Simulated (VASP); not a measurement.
# KNaCl2 (R-3m) in VASP: single point with PBEsol

Aim: the single point of KNaCl2 with PBEsol.

All numbers are computed with VASP 6.6.1; they aren't measurements. Logs are shortened: lines on timing, memory, paths and dates and some standing lists are left out, and cuts for length are marked.

### Step 1. The cell of the first run

Symmetry: R-3m, No. 166, trigonal system. Conventional cell: a = 4.169 Å, b = 4.169 Å, c = 20.715 Å, α = 90.00°, β = 90.00°, γ = 120.00°. K (site symmetry -3m) has 6 Cl at 3.07 Å within 4.0 Å. Within 3.8 Å of Na (site symmetry -3m) lie 6 Cl at 2.86 Å. Within 4.0 Å of Cl (site symmetry 3m) lie 3 Na at 2.86 Å and 3 K at 3.07 Å and 3 Cl at 3.92 Å.

### Step 2. Single point, PBEsol

Input file INCAR:

```
PREC = Accurate
ENCUT = 520
EDIFF = 1E-7
ISMEAR = -1
SIGMA = 0.35
LREAL = F
LASPH = T
NELM = 60
ALGO = Normal
ISIF = 2
LWAVE = F
LCHARG = F
GGA = PS
NBANDS = 23
```

Input file KPOINTS:

```
Automatic mesh
0
Gamma
  6 6 6
```

Input file POSCAR:

```
KNaCl2
1.0
    2.0847390435      1.2036246480      6.9048485492
   -2.0847390435      1.2036246480      6.9048485492
    0.0000000000     -2.4072492959      6.9048485492
K Na Cl
1 1 2
Direct
    0.5000000000      0.5000000000      0.5000000000
    0.0000000000      0.0000000000      0.0000000000
    0.7412724837      0.7412724837      0.7412724837
    0.2587275163      0.2587275163      0.2587275163
```

Potentials or basis: VASP PAW PBE potentials, release 64 (K_sv, Na_pv, Cl).

Command:

```
> cat potpaw_PBE.64/K_sv/POTCAR potpaw_PBE.64/Na_pv/POTCAR potpaw_PBE.64/Cl/POTCAR > POTCAR
> mpirun -np 1 vasp_std > vasp.out
```

OUTCAR:

```text
PREC = Accurate
   ENCUT = 520
   EDIFF = 1E-7
   ISMEAR = -1
   LREAL = F
   LASPH = T
   NELM = 60
   ISIF = 2
   GGA = PS

 ion  position               nearest neighbor table
   1  0.500  0.500  0.500-   4 3.07   4 3.07   3 3.07   3 3.07   4 3.07   3 3.07
   2  0.000  0.000  0.000-
   3  0.741  0.741  0.741-   1 3.07   1 3.07   1 3.07
   4  0.259  0.259  0.259-   1 3.07   1 3.07   1 3.07

  LATTYP: Found a trigonal (rhomboedric) cell.
 ALAT       =     7.3124402671
 COS(alpha) =     0.8374418557

  Lattice vectors:

 A1 = (   2.0847390435,   1.2036246480,   6.9048485492)
 A2 = (  -2.0847390435,   1.2036246480,   6.9048485492)
 A3 = (   0.0000000000,  -2.4072492959,   6.9048485492)

Analysis of symmetry for initial positions (statically):
=====================================================================
 Subroutine PRICEL returns:
 Original cell was already a primitive cell.

 Routine SETGRP: Setting up the symmetry group for a
 trigonal (rhombohedral) supercell.

 Subroutine GETGRP returns: Found 12 space group operations
 (whereof 12 operations were pure point group operations)
 out of a pool of 12 trial point group operations.

The static configuration has the point symmetry D_3d.

Analysis of symmetry for dynamics (positions and initial velocities):
=====================================================================
 Subroutine PRICEL returns:
 Original cell was already a primitive cell.

 Routine SETGRP: Setting up the symmetry group for a
 trigonal (rhombohedral) supercell.

 Subroutine GETGRP returns: Found 12 space group operations
 (whereof 12 operations were pure point group operations)
 out of a pool of 12 trial point group operations.

The dynamic configuration has the point symmetry D_3d.

 Subroutine INISYM returns: Found 12 space group operations
 (whereof 12 operations are pure point group operations),
 and found     1 'primitive' translations

----------------------------------------------------------------------------------------

                                     Primitive cell

  volume of cell :     103.9557

  direct lattice vectors                    reciprocal lattice vectors
     2.084739043  1.203624648  6.904848549     0.239838171  0.138470633  0.048275256
    -2.084739043  1.203624648  6.904848549    -0.239838171  0.138470633  0.048275256
     0.000000000 -2.407249296  6.904848549     0.000000000 -0.276941266  0.048275256

  length of vectors
     7.312440267  7.312440267  7.312440267     0.281117351  0.281117351  0.281117351

  position of ions in fractional coordinates (direct lattice)
     0.500000000  0.500000000  0.500000000
     0.000000000  0.000000000  0.000000000
     0.741272484  0.741272484  0.741272484
     0.258727516  0.258727516  0.258727516

  ion indices of the primitive-cell ions
   primitive index   ion index
                 1           1
                 2           2
                 3           3
                 4           4

----------------------------------------------------------------------------------------

 KPOINTS: Automatic mesh

Automatic generation of k-mesh.
 Grid dimensions read from file:
 generate k-points for:    6    6    6

 Generating k-lattice:

  Cartesian coordinates                     Fractional coordinates (reciprocal lattice)
     0.039973029  0.023078439  0.008045876     0.166666667  0.000000000  0.000000000
    -0.039973029  0.023078439  0.008045876     0.000000000  0.166666667  0.000000000
     0.000000000 -0.046156878  0.008045876     0.000000000  0.000000000  0.166666667

  Length of vectors
     0.046852892  0.046852892  0.046852892

  Shift w.r.t. Gamma in fractional coordinates (k-lattice)
     0.000000000  0.000000000  0.000000000

 Subroutine IBZKPT returns following result:
 ===========================================

 Found     32 irreducible k-points:

 Following reciprocal coordinates:
            Coordinates               Weight
  0.000000  0.000000  0.000000      1.000000
  0.166667 -0.000000 -0.000000      6.000000
  0.333333 -0.000000 -0.000000      6.000000
  0.500000  0.000000 -0.000000      3.000000
  0.166667  0.166667 -0.000000      6.000000
  0.333333  0.166667 -0.000000     12.000000
[... 16 lines left out ...]
  0.500000  0.500000  0.166667      6.000000
 -0.333333  0.500000  0.166667     12.000000
 [... further k-points ...]
   k-points           NKPTS =     32   k-points in BZ     NKDIM =     32   number of bands    NBANDS=     23
   number of dos      NEDOS =    301   number of ions     NIONS =      4
   total plane-waves  NPLWV = 157464
   dimension x,y,z NGX =    54 NGY =   54 NGZ =   54
   dimension x,y,z NGXF=   108 NGYF=  108 NGZF=  108
   ions per type =               1   1   2
   NGX,Y,Z   is equivalent  to a cutoff of  12.28, 12.28, 12.28 a.u.
   NGXF,Y,Z  is equivalent  to a cutoff of  24.55, 24.55, 24.55 a.u.
 SYSTEM =  unknown system
   PREC   = accura    normal or accurate (medium, high low for compatibility)
   ISTART =      0    job   : 0-new  1-cont  2-samecut
   ICHARG =      2    charge: 1-file 2-atom 10-const
   ISPIN  =      1    spin polarized calculation?
   LNONCOLLINEAR =      F non collinear calculations
   LSORBIT =      F    spin-orbit coupling
   LASPH  =      T    aspherical Exc in radial PAW
   ENCUT  =  520.0 eV  38.22 Ry    6.18 a.u.  13.60 13.60 13.60*2*pi/ulx,y,z
   NELM   =     60;   NELMIN=  2; NELMDL= -5     # of ELM steps
   EDIFF  = 0.1E-06   stopping-criterion for ELM
   LREAL  =      F    real-space projection
   EDIFFG = 0.1E-05   stopping-criterion for IOM
   NSW    =      0    number of steps for IOM
   IBRION =     -1    ionic relax: 0-MD 1-quasi-New 2-CG
   NFREE  =      0    steps in history (QN), initial steepest desc. (CG)
   ISIF   =      2    stress and relaxation
   ISYM   =      2    0-nonsym 1-usesym 2-fastsym
   POTIM  = 0.5000    time-step for ionic-motion
   TEBEG  =    0.0;   TEEND  =   0.0 temperature during run
   PSTRESS=    0.0 pullay stress
   NELECT =      30.0000    total number of electrons
   NUPDOWN=      -1.0000    fix difference up-down
   EMIN   =  10.00;   EMAX   =-10.00  energy-range for DOS
   EFERMI =   0.00;   METHOD = LEGACY
   ISMEAR =    -1;   SIGMA  =   0.35  broadening in eV -4-tet -1-fermi 0-gaus
   EFERMI_NEDOS =   21; number of points for ismear=-14 and -15
   IALGO  =     38    algorithm
   IMIX   =      4    mixing-type and parameters
     AMIX     =   0.40;   BMIX     =  1.00
     AMIX_MAG =   1.60;   BMIX_MAG =  1.00
  volume/ion in A,a.u.               =      25.99       175.38
  Fermi-wavevector in a.u.,A,eV,Ry     =   1.081847  2.044394 15.924163  1.170393
  Thomas-Fermi vector in A             =   2.217874
   LORBIT       =      0    0 simple, 1 ext, 2 COOP (PROOUT), +10 PAW based schemes
   GGA     = PS    functional components
   LHFCALC =     F    Hartree Fock is set to
   AEXX    =    0.0000 exact exchange contribution
   IVDW    =     0    specifies the selected vdW correction
   LEPSILON=     F    determine dielectric tensor
   LRPA    =     F    only Hartree local field effects (RPA)
 non-spin polarized calculation
  energy-cutoff  :      520.00
  volume of cell :      103.96
 maximum number of plane-waves:      2821
   NGX = 27   NGY = 27   NGZ = 27

 number of electron      30.0000003 magnetization

 Free energy of the ion-electron system (eV)
  ---------------------------------------------------
  ext. energy  EPLUGINS =         0.00000000
  ---------------------------------------------------
  free energy    TOTEN  =       -13.95711536 eV

  energy without entropy =      -13.95492378  energy(sigma->0) =      -13.95601957

 E-fermi :   1.9491     XC(G=0):  -8.1256

 val. band max:       -1.2545682204   @ k =   0.0000   0.0000   0.0000
 cond. band min:       3.7256712674   @ k =   0.0000   0.0000   0.0000
 fundamental gap:      4.9802394878
 Fermi energy:         1.9490975435

 k-point     1 :       0.0000    0.0000    0.0000
  band No.  band energies     occupation
      1     -28.3059      2.00000
      2     -21.9395      2.00000
      3     -21.9131      2.00000
      4     -21.9131      2.00000
      5     -13.6526      2.00000
      6     -13.6333      2.00000
[... 15 lines left out ...]
     22       8.7868      0.00000
     23       9.6577      0.00000

 k-point     2 :       0.1667   -0.0000   -0.0000
  band No.  band energies     occupation
      1     -28.3018      2.00000
      2     -21.9385      2.00000
      3     -21.9166      2.00000
      4     -21.9138      2.00000
      5     -13.6434      2.00000
      6     -13.5811      2.00000
[... 15 lines left out ...]
     22       8.9416      0.00000
     23       9.2214      0.00000

 k-point     3 :       0.3333   -0.0000   -0.0000
  band No.  band energies     occupation
      1     -28.2937      2.00000
      2     -21.9365      2.00000
      3     -21.9234      2.00000
      4     -21.9151      2.00000
      5     -13.6036      2.00000
      6     -13.4946      2.00000
[... 15 lines left out ...]
     22       9.2329      0.00000
     23       9.2998      0.00000

 k-point     4 :       0.5000    0.0000   -0.0000
  band No.  band energies     occupation
      1     -28.2896      2.00000
      2     -21.9356      2.00000
      3     -21.9267      2.00000
      4     -21.9158      2.00000
      5     -13.5920      2.00000
      6     -13.4390      2.00000
[... 15 lines left out ...]
     22       9.1780      0.00000
     23       9.3754      0.00000

 k-point     5 :       0.1667    0.1667   -0.0000
  band No.  band energies     occupation
      1     -28.3018      2.00000
      2     -21.9385      2.00000
      3     -21.9166      2.00000
      4     -21.9138      2.00000
      5     -13.6688      2.00000
      6     -13.5540      2.00000
[... 15 lines left out ...]
     22       8.8045      0.00000
     23       8.9461      0.00000

 k-point     6 :       0.3333    0.1667   -0.0000
  band No.  band energies     occupation
      1     -28.2957      2.00000
      2     -21.9370      2.00000
      3     -21.9210      2.00000
      4     -21.9155      2.00000
      5     -13.6195      2.00000
      6     -13.5106      2.00000
[... 15 lines left out ...]
     22       9.1139      0.00000
     23       9.3457      0.00000

 k-point     7 :       0.5000    0.1667   -0.0000
  band No.  band energies     occupation
      1     -28.2896      2.00000
      2     -21.9356      2.00000
      3     -21.9249      2.00000
      4     -21.9177      2.00000
      5     -13.5577      2.00000
      6     -13.4772      2.00000
[... 353 lines left out ...]
     22       9.2044      0.00000
     23       9.4199      0.00000

 k-point    21 :      -0.3333    0.3333    0.1667
  band No.  band energies     occupation
      1     -28.2896      2.00000
      2     -21.9356      2.00000
      3     -21.9249      2.00000
      4     -21.9177      2.00000
      5     -13.5527      2.00000
      6     -13.4834      2.00000
[... 15 lines left out ...]
     22       9.5631      0.00000
     23       9.7541      0.00000

 k-point    22 :      -0.1667    0.3333    0.1667
  band No.  band energies     occupation
      1     -28.2896      2.00000
      2     -21.9356      2.00000
      3     -21.9249      2.00000
      4     -21.9177      2.00000
      5     -13.5906      2.00000
      6     -13.4398      2.00000
[... 15 lines left out ...]
     22       9.6273      0.00000
     23       9.7132      0.00000

 k-point    23 :       0.5000    0.5000    0.1667
  band No.  band energies     occupation
      1     -28.2937      2.00000
      2     -21.9365      2.00000
      3     -21.9234      2.00000
      4     -21.9151      2.00000
      5     -13.6259      2.00000
      6     -13.4719      2.00000
[... 15 lines left out ...]
     22       9.2390      0.00000
     23       9.2446      0.00000

 k-point    24 :      -0.3333    0.5000    0.1667
  band No.  band energies     occupation
      1     -28.2896      2.00000
      2     -21.9356      2.00000
      3     -21.9249      2.00000
      4     -21.9177      2.00000
      5     -13.5722      2.00000
      6     -13.4623      2.00000
[... 15 lines left out ...]
     22       9.3761      0.00000
     23       9.8209      0.00000

 [... further k-points ...]

------------------------ aborting loop because EDIFF is reached ----------------------------------------

  FORCE on cell =-STRESS in cart. coord.  units (eV):
  Direction    XX          YY          ZZ          XY          YZ          ZX
  --------------------------------------------------------------------------------------
  -------------------------------------------------------------------------------------
  Total        0.0227810      0.0227810      0.0036162      0.0000000      0.0000000      0.0000000
  in kB        0.3511041      0.3511041      0.0557338      0.0000000      0.0000000      0.0000000
  external PRESSURE =       0.2526473 kB  Pullay stress =       0.0000000 kB

 VOLUME and BASIS-vectors are now :
 -----------------------------------------------------------------------------
  energy-cutoff  :      520.00
  volume of cell :      103.96
      direct lattice vectors                 reciprocal lattice vectors
     2.084739043  1.203624648  6.904848549     0.239838171  0.138470633  0.048275256
    -2.084739043  1.203624648  6.904848549    -0.239838171  0.138470633  0.048275256
     0.000000000 -2.407249296  6.904848549     0.000000000 -0.276941266  0.048275256

 POSITION                                       TOTAL-FORCE (eV/Angst)
 -----------------------------------------------------------------------------------
      0.00000      0.00000     10.35727         0.000000     -0.000000      0.000000
      0.00000      0.00000      0.00000        -0.000000     -0.000000      0.000000
      0.00000      0.00000     15.35512        -0.000000     -0.000000     -0.011639
      0.00000      0.00000      5.35942        -0.000000      0.000000      0.011639
 -----------------------------------------------------------------------------------
    total drift:                               -0.000000      0.000000     -0.000000

  FREE ENERGIE OF THE ION-ELECTRON SYSTEM (eV)
  ---------------------------------------------------
  free  energy   TOTEN  =       -13.9571153638 eV

  energy  without entropy=      -13.9549237835  energy(sigma->0) =      -13.95601957
```

Run time: 6.7 min. Hardware: 1 thread of Intel Xeon 8259CL, shared host; peak memory 0.43 GiB.

What came out:

* Free energy: -13.9571 eV
* Pressure: 0.0 GPa
* Largest force: 0.012 eV/Å
* Band gap on the k mesh: 4.98 eV

Forces in eV/Å, atoms in the order of the input:
```
K    0.000  0.000  0.000
Na   0.000  0.000  0.000
Cl   0.000  0.000 -0.012
Cl   0.000  0.000  0.012
```

Levels at points of the mesh, in eV from the valence-band top:
```csv
k point,band 13,band 14,band 15,band 16,band 17,band 18
"(0.00, 0.00, 0.00)",-0.02,-0.02,0.00,4.98,7.24,8.04
"(0.50, 0.00, 0.00)",-0.55,-0.36,-0.22,7.01,7.96,8.33
"(0.50, 0.50, 0.00)",-0.40,-0.36,-0.32,6.67,7.35,7.89
"(0.50, 0.50, 0.50)",-0.19,-0.17,-0.17,6.35,6.36,7.54
```

Caveat: so wide a smearing shifts energies and pressures; the PAW data sets were made with another functional, which shifts forces and pressure a little.
